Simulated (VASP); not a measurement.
# YIn in VASP: a series of runs

Runs on YIn. Level: PBE. Tasks: single point.

All numbers are computed with VASP 6.6.1; they aren't measurements. Logs are shortened: lines on timing, memory, paths and dates and some standing lists are left out, and cuts for length are marked.

**1. Starting point**

The cell holds a slab with vacuum, 10 atoms: a = 4.195 Å, b = 5.010 Å, c = 22.020 Å, α = 90.00°, β = 90.00°, γ = 90.00°.

**2. Single point, PBE**

The input, INCAR:

```
SYSTEM = YIn
  PREC = Accurate
  ENCUT = 650
  EDIFF = 1E-7
  ISMEAR = 1
  SIGMA = 0.1
  LREAL = .FALSE.
  LASPH = .TRUE.
  NELM = 120
  ALGO = Normal
  ISIF = 2
  LWAVE = .FALSE.
  LCHARG = .FALSE.
  LDIPOL = .TRUE.
  IDIPOL = 3
  DIPOL = 0.5 0.5 0.500
  GGA = PE
  NBANDS = 78
  LVHAR = .TRUE.
  LVACPOTAV = .TRUE.
```

The input, KPOINTS:

```
Automatic mesh
0
G
  5 4 1
  0 0 0
```

The input, POSCAR:

```
YIn
1.0
    4.1949607700      0.0000000000      0.0000000000
    0.0000000000      5.0097596401      0.0000000000
    0.0000000000      0.0000000000     22.0195192801
Y In
5 5
Direct
    0.0000000000      0.5000000000      0.2724855127
    0.0000000000      0.0000000000      0.3862427563
    0.0000000000      0.5000000000      0.5000000000
    0.0000000000      0.0000000000      0.6137572437
    0.0000000000      0.5000000000      0.7275144873
    0.5000000000      0.0000000000      0.2724855127
    0.5000000000      0.5000000000      0.3862427563
    0.5000000000      0.0000000000      0.5000000000
    0.5000000000      0.5000000000      0.6137572437
    0.5000000000      0.0000000000      0.7275144873
```

Potentials or basis: VASP PAW PBE potentials, release 64 (Y_sv, In_d).

The run is started by

```bash
$ cat potpaw_PBE.64/Y_sv/POTCAR potpaw_PBE.64/In_d/POTCAR > POTCAR
$ mpirun -np 1 vasp_std > vasp.out
```

OUTCAR:

```text
SYSTEM = YIn
   PREC = Accurate
   ENCUT = 650
   EDIFF = 1E-7
   ISMEAR = 1
   LREAL = .FALSE.
   LASPH = .TRUE.
   NELM = 120
   ISIF = 2
   GGA = PE

 Found      9 irreducible k-points:

 Following reciprocal coordinates:
            Coordinates               Weight
  0.000000  0.000000  0.000000      1.000000
  0.200000  0.000000  0.000000      2.000000
  0.400000  0.000000  0.000000      2.000000
  0.000000  0.250000  0.000000      2.000000
  0.200000  0.250000  0.000000      4.000000
  0.400000  0.250000  0.000000      4.000000
   k-points           NKPTS =      9   k-points in BZ     NKDIM =      9   number of bands    NBANDS=     78
   number of dos      NEDOS =    301   number of ions     NIONS =     10
   total plane-waves  NPLWV = 290304
   dimension x,y,z NGX =    36 NGY =   42 NGZ =  192
   dimension x,y,z NGXF=    72 NGYF=   84 NGZF=  384
   ions per type =               5   5
   NGX,Y,Z   is equivalent  to a cutoff of  14.27, 13.94, 14.50 a.u.
   NGXF,Y,Z  is equivalent  to a cutoff of  28.53, 27.87, 28.99 a.u.
 SYSTEM =  YIn
   PREC   = accura    normal or accurate (medium, high low for compatibility)
   ISTART =      0    job   : 0-new  1-cont  2-samecut
   ICHARG =      2    charge: 1-file 2-atom 10-const
   ISPIN  =      1    spin polarized calculation?
   LNONCOLLINEAR =      F non collinear calculations
   LSORBIT =      F    spin-orbit coupling
   LASPH  =      T    aspherical Exc in radial PAW
   ENCUT  =  650.0 eV  47.77 Ry    6.91 a.u.   8.72 10.41 45.77*2*pi/ulx,y,z
   NELM   =    120;   NELMIN=  2; NELMDL= -5     # of ELM steps
   EDIFF  = 0.1E-06   stopping-criterion for ELM
   LREAL  =      F    real-space projection
   EDIFFG = 0.1E-05   stopping-criterion for IOM
   NSW    =      0    number of steps for IOM
   IBRION =     -1    ionic relax: 0-MD 1-quasi-New 2-CG
   NFREE  =      0    steps in history (QN), initial steepest desc. (CG)
   ISIF   =      2    stress and relaxation
   ISYM   =      2    0-nonsym 1-usesym 2-fastsym
   POTIM  = 0.5000    time-step for ionic-motion
   TEBEG  =    0.0;   TEEND  =   0.0 temperature during run
   PSTRESS=    0.0 pullay stress
   NELECT =     120.0000    total number of electrons
   NUPDOWN=      -1.0000    fix difference up-down
   EMIN   =  10.00;   EMAX   =-10.00  energy-range for DOS
   EFERMI =   0.00;   METHOD = LEGACY
   ISMEAR =     1;   SIGMA  =   0.10  broadening in eV -4-tet -1-fermi 0-gaus
   EFERMI_NEDOS =   21; number of points for ismear=-14 and -15
   IALGO  =     38    algorithm
   IMIX   =      4    mixing-type and parameters
     AMIX     =   0.40;   BMIX     =  1.00
     AMIX_MAG =   1.60;   BMIX_MAG =  1.00
  volume/ion in A,a.u.               =      46.28       312.28
  Fermi-wavevector in a.u.,A,eV,Ry     =   1.043961  1.972801 14.828378  1.089855
  Thomas-Fermi vector in A             =   2.178693
   LORBIT       =      0    0 simple, 1 ext, 2 COOP (PROOUT), +10 PAW based schemes
   GGA     = PE    functional components
   LHFCALC =     F    Hartree Fock is set to
   AEXX    =    0.0000 exact exchange contribution
   IVDW    =     0    specifies the selected vdW correction
   LEPSILON=     F    determine dielectric tensor
   LRPA    =     F    only Hartree local field effects (RPA)
 non-spin polarized calculation
 Methfessel and Paxton  Order N= 1 SIGMA  =   0.10
  energy-cutoff  :      650.00
  volume of cell :      462.76
 maximum number of plane-waves:     17467
 NGX is ok and might be reduce to    36
   NGX = 17   NGY = 21   NGZ = 91

 number of electron     120.0000007 magnetization

 dipolmoment           0.000000      0.000000     -0.000000 electrons x Angstroem

 Free energy of the ion-electron system (eV)
  ---------------------------------------------------
  ext. energy  EPLUGINS =         0.00000000
  ---------------------------------------------------
  free energy    TOTEN  =       -47.70514549 eV

  energy without entropy =      -47.70722697  energy(sigma->0) =      -47.70583931

 E-fermi :   1.9474     XC(G=0):  -6.6769

 val. band max:        1.9318878968   @ k =   0.0000   0.5000   0.0000
 cond. band min:       1.9732152520   @ k =   0.0000   0.2500   0.0000
 fundamental gap:      0.0413273552
 Fermi energy:         1.9473586691

 k-point     1 :       0.0000    0.0000    0.0000
  band No.  band energies     occupation
      1     -41.5018      2.00000
      2     -41.5018      2.00000
      3     -40.9379      2.00000
      4     -40.8910      2.00000
      5     -40.8841      2.00000
      6     -21.5996      2.00000
[... 64 lines left out ...]
     71       3.6709     -0.00000
     72       3.7159     -0.00000

 k-point     2 :       0.2000    0.0000    0.0000
  band No.  band energies     occupation
      1     -41.5008      2.00000
      2     -41.5008      2.00000
      3     -40.9369      2.00000
      4     -40.8900      2.00000
      5     -40.8831      2.00000
      6     -21.5977      2.00000
[... 64 lines left out ...]
     71       3.6987     -0.00000
     72       3.9501      0.00000

 k-point     3 :       0.4000    0.0000    0.0000
  band No.  band energies     occupation
      1     -41.4994      2.00000
      2     -41.4994      2.00000
      3     -40.9352      2.00000
      4     -40.8885      2.00000
      5     -40.8816      2.00000
      6     -21.5945      2.00000
[... 214 lines left out ...]
     71       3.9412     -0.00000
     72       4.0148      0.00000

 k-point     6 :       0.4000    0.2500    0.0000
  band No.  band energies     occupation
      1     -41.4992      2.00000
      2     -41.4992      2.00000
      3     -40.9320      2.00000
      4     -40.8885      2.00000
      5     -40.8848      2.00000
      6     -21.5967      2.00000
[... 64 lines left out ...]
     71       4.2002      0.00000
     72       4.3029      0.00000

 [... further k-points ...]

 [bands above 72 left out]

------------------------ aborting loop because EDIFF is reached ----------------------------------------

  FORCE on cell =-STRESS in cart. coord.  units (eV):
  Direction    XX          YY          ZZ          XY          YZ          ZX
  --------------------------------------------------------------------------------------
  -------------------------------------------------------------------------------------
  Total       -0.7974378     -3.2038116      0.9816883     -0.0000000      0.0000000      0.0000000
  in kB       -2.7609261    -11.0923847      3.3988466     -0.0000000      0.0000000      0.0000000
  external PRESSURE =      -3.4848214 kB  Pullay stress =       0.0000000 kB

 VOLUME and BASIS-vectors are now :
 -----------------------------------------------------------------------------
  energy-cutoff  :      650.00
  volume of cell :      462.76
      direct lattice vectors                 reciprocal lattice vectors
     4.194960770  0.000000000  0.000000000     0.238381252  0.000000000  0.000000000
     0.000000000  5.009759640  0.000000000     0.000000000  0.199610375  0.000000000
     0.000000000  0.000000000 22.019519280     0.000000000  0.000000000  0.045414252

 POSITION                                       TOTAL-FORCE (eV/Angst)
 -----------------------------------------------------------------------------------
      0.00000      2.50488      6.00000         0.000000     -0.000000     -0.137378
      0.00000      0.00000      8.50488         0.000000     -0.000000      0.198305
      0.00000      2.50488     11.00976         0.000000     -0.000000      0.000000
      0.00000      0.00000     13.51464         0.000000     -0.000000     -0.198305
      0.00000      2.50488     16.01952        -0.000000      0.000000      0.137378
      2.09748      0.00000      6.00000         0.000000     -0.000000     -0.012536
      2.09748      2.50488      8.50488         0.000000     -0.000000     -0.088158
      2.09748      0.00000     11.00976         0.000000     -0.000000      0.000000
      2.09748      2.50488     13.51464         0.000000      0.000000      0.088158
      2.09748      0.00000     16.01952         0.000000     -0.000000      0.012536
 -----------------------------------------------------------------------------------
    total drift:                                0.000000      0.000000      0.000000

  FREE ENERGIE OF THE ION-ELECTRON SYSTEM (eV)
  ---------------------------------------------------
  free  energy   TOTEN  =       -47.7051454875 eV

  energy  without entropy=      -47.7072269683  energy(sigma->0) =      -47.70583931

 vacuum level on the upper side and lower side of the slab         5.478         5.478
```

OSZICAR:

```text
N       E                     dE             d eps       ncg     rms          rms(c)
DAV:   1     0.131519567050E+04    0.13152E+04   -0.60801E+04  1468   0.184E+03
DAV:   2     0.140021317871E+03   -0.11752E+04   -0.11393E+04  1404   0.497E+02
DAV:   3    -0.316418776379E+02   -0.17166E+03   -0.16604E+03  1776   0.190E+02
[... 21 lines left out ...]
DAV:  25    -0.477051431979E+02   -0.59736E-05   -0.25071E-06  1208   0.363E-03    0.717E-03
DAV:  26    -0.477051449394E+02   -0.17415E-05   -0.10753E-06  1560   0.306E-03    0.351E-03
DAV:  27    -0.477051452194E+02   -0.28002E-06   -0.94541E-08  1232   0.144E-03    0.310E-03
DAV:  28    -0.477051454199E+02   -0.20051E-06   -0.13330E-07  1192   0.142E-03    0.114E-03
DAV:  29    -0.477051454875E+02   -0.67599E-07   -0.27988E-08  1096   0.830E-04
   1 F= -.47705145E+02 E0= -.47705839E+02  d E =0.208148E-02
```

stdout:

```text
POSCAR found type information on POSCAR Y In
 POSCAR found :  2 types and      10 ions
 scaLAPACK will be used
 LDA part: xc-table for (Slater+PW92), standard interpolation
 POSCAR, INCAR and KPOINTS ok, starting setup
 FFT: planning ... GRIDC
 FFT: planning ... GRID_SOFT
 FFT: planning ... GRID
 WAVECAR not read
 entering main loop
 -----------------------------------------------------------------------------
|                                                                             |
|           W    W    AA    RRRRR   N    N  II  N    N   GGGG   !!!           |
|           W    W   A  A   R    R  NN   N  II  NN   N  G    G  !!!           |
|           W    W  A    A  R    R  N N  N  II  N N  N  G       !!!           |
|           W WW W  AAAAAA  RRRRR   N  N N  II  N  N N  G  GGG   !            |
|           WW  WW  A    A  R   R   N   NN  II  N   NN  G    G                |
|           W    W  A    A  R    R  N    N  II  N    N   GGGG   !!!           |
|                                                                             |
|     Did not find any points to average over, which means that no vacuum     |
|     field-free region was found. Please increase the size of  your cell     |
|     in the dimension of the dipole correction to obtain accurate            |
|     workfunction values.                                                    |
|                                                                             |
 -----------------------------------------------------------------------------
```

Wall time 15 min (1 thread of Intel Xeon Platinum 8488C (Sapphire Rapids), shared host); peak memory 0.8 GiB.

The run converged, but some of its settings lie outside the range that counts as converged, so its numbers aren't taken as properties of the slab.

What came out:

- Free energy: -47.7051 eV
- Largest force: 0.198 eV/Å
- Band gap on the k mesh: none (metal or under the smearing width)
- Work function of the upper face: 3.53 eV
- Work function of the lower face: 3.53 eV

**3. Single point, PBE**

This run uses another cell than the first one, of 33.67 Å³/atom, 0.728 times its volume.

Edit INCAR of step 2 so:

```diff
@@ -2,3 +2,3 @@
   PREC = Accurate
-  ENCUT = 650
+  ENCUT = 460
   EDIFF = 1E-7
```

The input, KPOINTS:

```
Automatic mesh
0
G
  10 8 1
  0 0 0
```

The input, POSCAR:

```
YIn
1.0
    4.1949607700      0.0000000000      0.0000000000
    0.0000000000      5.0097596401      0.0000000000
    0.0000000000      0.0000000000     16.0195192801
Y In
5 5
Direct
    0.0000000000      0.5000000000      0.1872715372
    0.0000000000      0.0000000000      0.3436357686
    0.0000000000      0.5000000000      0.5000000000
    0.0000000000      0.0000000000      0.6563642314
    0.0000000000      0.5000000000      0.8127284628
    0.5000000000      0.0000000000      0.1872715372
    0.5000000000      0.5000000000      0.3436357686
    0.5000000000      0.0000000000      0.5000000000
    0.5000000000      0.5000000000      0.6563642314
    0.5000000000      0.0000000000      0.8127284628
```

Potentials or basis: VASP PAW PBE potentials, release 64 (Y_sv, In_d).

The run is started by

```bash
$ cat potpaw_PBE.64/Y_sv/POTCAR potpaw_PBE.64/In_d/POTCAR > POTCAR
$ mpirun -np 1 vasp_std > vasp.out
```

It took 15 min on 1 thread of Intel Xeon Platinum 8488C (Sapphire Rapids), shared host; peak memory 0.65 GiB.

These settings aren't checked as converged: the numbers below hold their error.

What came out:

```
Free energy            : -47.7232 eV
Largest force          : 0.182 eV/Å
Band gap on the k mesh : none (metal or under the smearing width)
```
